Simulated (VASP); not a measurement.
# KRbTi4P6O24 (R-3) in VASP: electric field gradients with r2SCAN

Aim: the electric field gradients of KRbTi4P6O24 with r2SCAN.

All numbers are computed with VASP 6.6.1; they aren't measurements. Logs are shortened: lines on timing, memory, paths and dates and some standing lists are left out, and cuts for length are marked.

### 1 The cell of the first run

Symmetry: R-3, No. 148, trigonal system. The conventional cell has a = 8.455 Å, b = 8.455 Å, c = 23.611 Å, α = 90.00°, β = 90.00°, γ = 120.00°. K (site symmetry -3) has 12 O at 2.83 to 3.45 Å and 2 Ti at 3.55 Å and 6 P at 3.64 Å within 3.7 Å. Within 3.7 Å of Rb (site symmetry -3) lie 12 O at 2.84 to 3.45 Å and 2 Ti at 3.55 Å and 6 P at 3.64 Å. Within 2.6 Å of Ti (site symmetry 3) lie 6 O at 1.95 to 1.97 Å. Ti (site symmetry 3) has 6 O at 1.96 to 1.97 Å within 2.6 Å. P (site symmetry 1) has 4 O at 1.54 to 1.55 Å within 2.1 Å. O (site symmetry 1) has 1 P at 1.55 Å and 1 Ti at 1.96 Å within 2.1 Å. Within 2.1 Å of O (site symmetry 1) lie 1 P at 1.54 Å and 1 Ti at 1.95 Å. O (site symmetry 1) has 1 P at 1.54 Å and 1 Ti at 1.97 Å within 2.1 Å.

### 2 Electric field gradients, r2SCAN

Input file POSCAR:

```
KRbTi4P6O24
1.0
    4.2275790026      2.4407938752      7.8701986601
   -4.2275790026      2.4407938752      7.8701986601
    0.0000000000     -4.8815877504      7.8701986601
K Rb Ti P O
1 1 4 6 24
Direct
    0.0000000000      0.0000000000      0.0000000000
    0.5000000000      0.5000000000      0.5000000000
    0.6503370000      0.6503370000      0.6503370000
    0.1501720000      0.1501720000      0.1501720000
    0.3496630000      0.3496630000      0.3496630000
    0.8498280000      0.8498280000      0.8498280000
    0.4687380000      0.7501390000      0.0308970000
    0.7501390000      0.0308970000      0.4687380000
    0.0308970000      0.4687380000      0.7501390000
    0.2498610000      0.9691030000      0.5312620000
    0.9691030000      0.5312620000      0.2498610000
    0.5312620000      0.2498610000      0.9691030000
    0.0121450000      0.6498580000      0.7427400000
    0.6498580000      0.7427400000      0.0121450000
    0.7427400000      0.0121450000      0.6498580000
    0.1503690000      0.5121340000      0.2423840000
    0.5121340000      0.2423840000      0.1503690000
    0.2423840000      0.1503690000      0.5121340000
    0.9878550000      0.3501420000      0.2572600000
    0.3501420000      0.2572600000      0.9878550000
    0.2572600000      0.9878550000      0.3501420000
    0.8496310000      0.4878660000      0.7576160000
    0.4878660000      0.7576160000      0.8496310000
    0.7576160000      0.8496310000      0.4878660000
    0.2001870000      0.4303110000      0.5685160000
    0.4303110000      0.5685160000      0.2001870000
    0.5685160000      0.2001870000      0.4303110000
    0.9306870000      0.7014790000      0.0685670000
    0.7014790000      0.0685670000      0.9306870000
    0.0685670000      0.9306870000      0.7014790000
    0.7998130000      0.5696890000      0.4314840000
    0.5696890000      0.4314840000      0.7998130000
    0.4314840000      0.7998130000      0.5696890000
    0.0693130000      0.2985210000      0.9314330000
    0.2985210000      0.9314330000      0.0693130000
    0.9314330000      0.0693130000      0.2985210000
```

Input file INCAR.step1:

```
SYSTEM = KRbTi4P6O24
PREC     = Accurate       ! precision mode
ENCUT    = 520            ! plane-wave cutoff, eV
ISMEAR   = -1             ! smearing method
SIGMA    = 0.02           ! smearing width, eV
LREAL    = Auto         
LASPH    = .TRUE.         ! aspherical terms in the spheres
NELM     = 100            ! most SCF steps
NBANDS   = 144            ! bands
GGA      = PE             ! functional
ALGO     = Normal         ! electronic algorithm
EDIFF    = 1E-4           ! SCF threshold, eV
LWAVE    = .TRUE.         ! write WAVECAR
LCHARG   = .FALSE.        ! write CHGCAR
```

Input file INCAR.step2:

```
SYSTEM = KRbTi4P6O24
PREC     = Accurate       ! precision mode
ENCUT    = 520            ! plane-wave cutoff, eV
EDIFF    = 1E-8           ! SCF threshold, eV
ISMEAR   = -1             ! smearing method
SIGMA    = 0.02           ! smearing width, eV
LREAL    = Auto         
LASPH    = .TRUE.         ! aspherical terms in the spheres
NELM     = 100            ! most SCF steps
ALGO     = Normal         ! electronic algorithm
ISIF     = 2              ! what is computed and relaxed
LWAVE    = .FALSE.        ! write WAVECAR
LCHARG   = .FALSE.        ! write CHGCAR
METAGGA  = R2SCAN         ! meta-GGA
LMIXTAU  = .TRUE.       
LEFG     = .TRUE.       
NBANDS   = 144            ! bands
ISTART   = 1
```

Input file KPOINTS:

```
regular mesh
0
G
  3 3 3
  0 0 0
```

Potentials or basis: VASP PAW PBE potentials, release 64 (K_sv, Rb_sv, Ti_sv, P, O).

Run with:

```sh
$ cat potpaw_PBE.64/K_sv/POTCAR potpaw_PBE.64/Rb_sv/POTCAR potpaw_PBE.64/Ti_sv/POTCAR potpaw_PBE.64/P/POTCAR potpaw_PBE.64/O/POTCAR > POTCAR
$ cp INCAR.step1 INCAR
$ mpirun -np 1 vasp_std > vasp.out
$ cp INCAR.step2 INCAR
$ mpirun -np 1 vasp_std > vasp.out
```

OUTCAR:

```text
SYSTEM = KRbTi4P6O24
   PREC = Accurate
   ENCUT = 520
   EDIFF = 1E-8
   ISMEAR = -1
   LREAL = Auto
   LASPH = .TRUE.
   NELM = 100
   ISIF = 2
   METAGGA = R2SCAN
   ISTART = 1

 ion  position               nearest neighbor table
   1  0.000  0.000  0.000-  29 2.83  35 2.83  34 2.83  28 2.83  30 2.83  36 2.83
   2  0.500  0.500  0.500-  27 2.84  33 2.84  31 2.84  25 2.84  32 2.84  26 2.84  15 3.45  21 3.45
                            19 3.45  13 3.45  20 3.45  14 3.45   3 3.55   5 3.55   8 3.64  10 3.64
   3  0.650  0.650  0.650-  22 1.95  23 1.95  24 1.95  33 1.97  31 1.97  32 1.97   2 3.55
   4  0.150  0.150  0.150-  19 1.96  21 1.96  20 1.96  35 1.97  34 1.97  36 1.97
   5  0.350  0.350  0.350-  16 1.95  17 1.95  18 1.95  27 1.97  25 1.97  26 1.97   2 3.55
   6  0.850  0.850  0.850-  13 1.96  15 1.96  14 1.96  29 1.97  28 1.97  30 1.97
   7  0.469  0.750  0.031-  26 1.54  35 1.54  23 1.54  14 1.55   2 3.64
   8  0.750  0.031  0.469-  27 1.54  36 1.54  24 1.54  15 1.55   2 3.64
   9  0.031  0.469  0.750-  25 1.54  34 1.54  22 1.54  13 1.55   2 3.64
  10  0.250  0.969  0.531-  33 1.54  30 1.54  18 1.54  21 1.55   2 3.64
  11  0.969  0.531  0.250-  31 1.54  28 1.54  16 1.54  19 1.55   2 3.64
  12  0.531  0.250  0.969-  32 1.54  29 1.54  17 1.54  20 1.55   2 3.64
  13  0.012  0.650  0.743-   9 1.55   6 1.96   2 3.45
  14  0.650  0.743  0.012-   7 1.55   6 1.96   2 3.45
  15  0.743  0.012  0.650-   8 1.55   6 1.96   2 3.45
  16  0.150  0.512  0.242-  11 1.54   5 1.95
  17  0.512  0.242  0.150-  12 1.54   5 1.95
  18  0.242  0.150  0.512-  10 1.54   5 1.95
  19  0.988  0.350  0.257-  11 1.55   4 1.96   2 3.45
  20  0.350  0.257  0.988-  12 1.55   4 1.96   2 3.45
  21  0.257  0.988  0.350-  10 1.55   4 1.96   2 3.45
  22  0.850  0.488  0.758-   9 1.54   3 1.95
  23  0.488  0.758  0.850-   7 1.54   3 1.95
  24  0.758  0.850  0.488-   8 1.54   3 1.95
  25  0.200  0.430  0.569-   9 1.54   5 1.97   2 2.84
  26  0.430  0.569  0.200-   7 1.54   5 1.97   2 2.84
  27  0.569  0.200  0.430-   8 1.54   5 1.97   2 2.84
  28  0.931  0.701  0.069-  11 1.54   6 1.97   1 2.83
  29  0.701  0.069  0.931-  12 1.54   6 1.97   1 2.83
  30  0.069  0.931  0.701-  10 1.54   6 1.97   1 2.83
  31  0.800  0.570  0.431-  11 1.54   3 1.97   2 2.84
  32  0.570  0.431  0.800-  12 1.54   3 1.97   2 2.84
  33  0.431  0.800  0.570-  10 1.54   3 1.97   2 2.84
  34  0.069  0.299  0.931-   9 1.54   4 1.97   1 2.83
  35  0.299  0.931  0.069-   7 1.54   4 1.97   1 2.83
  36  0.931  0.069  0.299-   8 1.54   4 1.97   1 2.83

  LATTYP: Found a trigonal (rhomboedric) cell.
 ALAT       =     9.2612054245
 COS(alpha) =     0.5832472972

  Lattice vectors:

 A1 = (   4.2275790026,   2.4407938752,   7.8701986601)
 A2 = (  -4.2275790026,   2.4407938752,   7.8701986601)
 A3 = (   0.0000000000,  -4.8815877504,   7.8701986601)

Analysis of symmetry for initial positions (statically):
=====================================================================
 Subroutine PRICEL returns:
 Original cell was already a primitive cell.

 Routine SETGRP: Setting up the symmetry group for a
 trigonal (rhombohedral) supercell.

 Subroutine GETGRP returns: Found  6 space group operations
 (whereof  6 operations were pure point group operations)
 out of a pool of 12 trial point group operations.

The static configuration has the point symmetry S_6 .

Analysis of symmetry for dynamics (positions and initial velocities):
=====================================================================
 Subroutine PRICEL returns:
 Original cell was already a primitive cell.

 Routine SETGRP: Setting up the symmetry group for a
 trigonal (rhombohedral) supercell.

 Subroutine GETGRP returns: Found  6 space group operations
 (whereof  6 operations were pure point group operations)
 out of a pool of 12 trial point group operations.

The dynamic configuration has the point symmetry S_6 .

 Subroutine INISYM returns: Found  6 space group operations
[... 158 lines left out ...]
   NUPDOWN=      -1.0000    fix difference up-down
   EMIN   =  10.00;   EMAX   =-10.00  energy-range for DOS
   EFERMI =   0.00;   METHOD = LEGACY
   ISMEAR =    -1;   SIGMA  =   0.02  broadening in eV -4-tet -1-fermi 0-gaus
   EFERMI_NEDOS =   21; number of points for ismear=-14 and -15
   IALGO  =     38    algorithm
   IMIX   =      4    mixing-type and parameters
     AMIX     =   0.40;   BMIX     =  1.00
     AMIX_MAG =   1.60;   BMIX_MAG =  1.00
  volume/ion in A,a.u.               =      13.53        91.34
  Fermi-wavevector in a.u.,A,eV,Ry     =   1.292881  2.443191 22.742710  1.671542
  Thomas-Fermi vector in A             =   2.424562
   LORBIT       =      0    0 simple, 1 ext, 2 COOP (PROOUT), +10 PAW based schemes
   METAGGA = R2SCAN    functional components
   LHFCALC =     F    Hartree Fock is set to
   AEXX    =    0.0000 exact exchange contribution
   IVDW    =     0    specifies the selected vdW correction
   LEPSILON=     F    determine dielectric tensor
   LRPA    =     F    only Hartree local field effects (RPA)
 non-spin polarized calculation
  energy-cutoff  :      520.00
  volume of cell :      487.26
 maximum number of plane-waves:     13151
 NGX is ok and might be reduce to    70
   NGX = 35   NGY = 35   NGZ = 35

 number of electron     239.9999994 magnetization

 Free energy of the ion-electron system (eV)
  ---------------------------------------------------
  ext. energy  EPLUGINS =         0.00000000
  ---------------------------------------------------
  free energy    TOTEN  =      -370.23349011 eV

  energy without entropy =     -370.23349011  energy(sigma->0) =     -370.23349011

 E-fermi :   1.3142     XC(G=0):  -9.8772

 val. band max:        0.7326281825   @ k =   0.0000   0.0000   0.0000
 cond. band min:       3.7481543918   @ k =   0.3333   0.3333   0.3333
 fundamental gap:      3.0155262093
 Fermi energy:         1.3142167446

 k-point     1 :       0.0000    0.0000    0.0000
  band No.  band energies     occupation
      1     -58.6407      2.00000
      2     -58.6406      2.00000
      3     -58.5919      2.00000
      4     -58.5919      2.00000
      5     -33.8065      2.00000
      6     -33.8058      2.00000
[... 799 lines left out ...]
    131       4.2714      0.00000
    132       4.2967      0.00000
 [bands above 132 left out]

------------------------ aborting loop because EDIFF is reached ----------------------------------------

  FORCE on cell =-STRESS in cart. coord.  units (eV):
  Direction    XX          YY          ZZ          XY          YZ          ZX
  --------------------------------------------------------------------------------------
  -------------------------------------------------------------------------------------
  Total      -15.4842882    -15.4842882    -16.1994564      0.0000054      0.0000000      0.0000000
  in kB      -50.9145660    -50.9145660    -53.2661418      0.0000178      0.0000000      0.0000000
  external PRESSURE =     -51.6984246 kB  Pullay stress =       0.0000000 kB

 VOLUME and BASIS-vectors are now :
 -----------------------------------------------------------------------------
  energy-cutoff  :      520.00
  volume of cell :      487.26
      direct lattice vectors                 reciprocal lattice vectors
     4.227579003  2.440793875  7.870198660     0.118271001  0.068283794  0.042353865
    -4.227579003  2.440793875  7.870198660    -0.118271001  0.068283794  0.042353865
     0.000000000 -4.881587750  7.870198660     0.000000000 -0.136567588  0.042353865

 POSITION                                       TOTAL-FORCE (eV/Angst)
 -----------------------------------------------------------------------------------
      0.00000      0.00000      0.00000        -0.000000      0.000000      0.000000
      0.00000      0.00000     11.80530        -0.000000      0.000000      0.000000
      0.00000      0.00000     15.35484        -0.000000      0.000000      0.022622
      0.00000      0.00000      3.54565        -0.000000      0.000000     -0.004917
      0.00000      0.00000      8.25575        -0.000000      0.000000     -0.022622
      0.00000      0.00000     20.06495        -0.000000      0.000000      0.004917
[... 28 lines left out ...]
     -2.67569      2.66371     10.22549         0.461157      0.044169     -0.060745
      3.64468      0.98536     10.22549        -0.192327     -0.421458     -0.060745
 -----------------------------------------------------------------------------------
    total drift:                               -0.000000     -0.000000     -0.000000

  FREE ENERGIE OF THE ION-ELECTRON SYSTEM (eV)
  ---------------------------------------------------
  free  energy   TOTEN  =      -370.2334901072 eV

  energy  without entropy=     -370.2334901072  energy(sigma->0) =     -370.23349011

 Electric field gradients (V/A^2)
---------------------------------------------------------------------
 ion       V_xx      V_yy      V_zz      V_xy      V_xz      V_yz
---------------------------------------------------------------------
   1      14.447    14.447   -28.894    -0.000     0.000     0.000
   2      39.564    39.564   -79.128    -0.000    -0.000     0.000
   3       2.495     2.495    -4.991     0.000     0.000    -0.000
   4       3.094     3.094    -6.187     0.000    -0.000    -0.000
   5       2.495     2.495    -4.991     0.000     0.000    -0.000
   6       3.094     3.094    -6.187    -0.000    -0.000    -0.000
[... 28 lines left out ...]
  35      81.368   -51.628   -29.740    14.311   -45.345    -1.592
  36     -30.773    60.513   -29.740    50.434    21.294    40.066
---------------------------------------------------------------------

 Electric field gradients after diagonalization (V/A^2)
 (convention: |V_zz| > |V_xx| > |V_yy|)
----------------------------------------------------------------------
 ion       V_xx      V_yy      V_zz     asymmetry (V_yy - V_xx)/ V_zz
----------------------------------------------------------------------
   1      14.447    14.447   -28.894       0.000
   2      39.564    39.564   -79.128       0.000
   3       2.495     2.495    -4.991       0.000
   4       3.094     3.094    -6.187       0.000
   5       2.495     2.495    -4.991       0.000
   6       3.094     3.094    -6.187       0.000
[... 28 lines left out ...]
  35     -54.232   -44.599    98.831       0.097
  36     -54.232   -44.599    98.831       0.097
----------------------------------------------------------------------

           NMR quadrupolar parameters

 Cq : quadrupolar parameter    Cq=e*Q*V_zz/h
 eta: asymmetry parameters     (V_yy - V_xx)/ V_zz
 Q  : nuclear electric quadrupole moment in mb (millibarn)
----------------------------------------------------------------------
 ion       Cq(MHz)       eta       Q (mb)
----------------------------------------------------------------------
   1      -0.070       0.000       1.000
   2      -0.191       0.000       1.000
   3      -0.012       0.000       1.000
   4      -0.015       0.000       1.000
   5      -0.012       0.000       1.000
   6      -0.015       0.000       1.000
[... 28 lines left out ...]
  35       0.239       0.097       1.000
  36       0.239       0.097       1.000
----------------------------------------------------------------------
```

Wall time 56 min (1 thread of Intel Xeon 6975P-C (Granite Rapids), shared host); peak memory 0.97 GiB.

Results:

```yaml
Free_energy: -370.2335 eV
Pressure: -5.2 GPa
Largest_force: 0.531 eV/Å
Band_gap_on_the_k_mesh: 3.02 eV, indirect (least direct gap 3.07 eV)
```

Forces in eV/Å, atoms in the order of the input:
```
K    0.000  0.000  0.000
Rb   0.000  0.000  0.000
Ti   0.000  0.000  0.023
Ti   0.000  0.000 -0.005
Ti   0.000  0.000 -0.023
Ti   0.000  0.000  0.005
P   -0.008 -0.049 -0.065
P   -0.038  0.031 -0.065
P    0.046  0.018 -0.065
P    0.038 -0.031  0.065
P   -0.046 -0.018  0.065
P    0.008  0.049  0.065
O    0.159 -0.258 -0.378
O   -0.303 -0.009 -0.378
O    0.144  0.267 -0.378
O   -0.159 -0.225 -0.420
O   -0.116  0.250 -0.420
O    0.274 -0.025 -0.420
O   -0.159  0.258  0.378
O    0.303  0.009  0.378
O   -0.144 -0.267  0.378
O    0.159  0.225  0.420
O    0.116 -0.250  0.420
O   -0.274  0.025  0.420
O   -0.319 -0.425  0.026
O   -0.208  0.488  0.026
O    0.527 -0.064  0.026
O    0.269 -0.377  0.061
O   -0.461 -0.044  0.061
O    0.192  0.421  0.061
O    0.319  0.425 -0.026
O    0.208 -0.488 -0.026
O   -0.527  0.064 -0.026
O   -0.269  0.377 -0.061
O    0.461  0.044 -0.061
O   -0.192 -0.421 -0.061
```

Electric field gradients, principal values (V/Å²):
| atom | least | middle | greatest (by size) |
| --- | --- | --- | --- |
| 1 K | 14.447 | 14.447 | -28.894 |
| 2 Rb | 39.564 | 39.564 | -79.128 |
| 3 Ti | 2.495 | 2.495 | -4.991 |
| 4 Ti | 3.094 | 3.094 | -6.187 |
| 5 Ti | 2.495 | 2.495 | -4.991 |
| 6 Ti | 3.094 | 3.094 | -6.187 |
| 7 P | 0.982 | 5.642 | -6.624 |
| 8 P | 0.982 | 5.642 | -6.624 |
| 9 P | 0.982 | 5.642 | -6.624 |
| 10 P | 0.982 | 5.642 | -6.624 |
| 11 P | 0.982 | 5.642 | -6.624 |
| 12 P | 0.982 | 5.642 | -6.624 |
| 13 O | -43.000 | -52.708 | 95.708 |
| 14 O | -43.000 | -52.708 | 95.708 |
| 15 O | -43.000 | -52.708 | 95.708 |
| 16 O | -42.424 | -52.852 | 95.276 |
| 17 O | -42.424 | -52.852 | 95.276 |
| 18 O | -42.424 | -52.852 | 95.276 |
| 19 O | -43.000 | -52.708 | 95.708 |
| 20 O | -43.000 | -52.708 | 95.708 |
| 21 O | -43.000 | -52.708 | 95.708 |
| 22 O | -42.424 | -52.852 | 95.276 |
| 23 O | -42.424 | -52.852 | 95.276 |
| 24 O | -42.424 | -52.852 | 95.276 |
| 25 O | -46.160 | -53.644 | 99.804 |
| 26 O | -46.160 | -53.644 | 99.804 |
| 27 O | -46.160 | -53.644 | 99.804 |
| 28 O | -44.599 | -54.232 | 98.831 |
| 29 O | -44.599 | -54.232 | 98.831 |
| 30 O | -44.599 | -54.232 | 98.831 |
| 31 O | -46.160 | -53.644 | 99.804 |
| 32 O | -46.160 | -53.644 | 99.804 |
| 33 O | -46.160 | -53.644 | 99.804 |
| 34 O | -44.599 | -54.232 | 98.831 |
| 35 O | -44.599 | -54.232 | 98.831 |
| 36 O | -44.599 | -54.232 | 98.831 |

Caveat: without QUAD_EFG the Cq values of the log hold for a quadrupole moment of 1 mb, not for the nuclei; the PAW data sets were made with another functional, which shifts forces and pressure a little. A k mesh can miss the band edges.
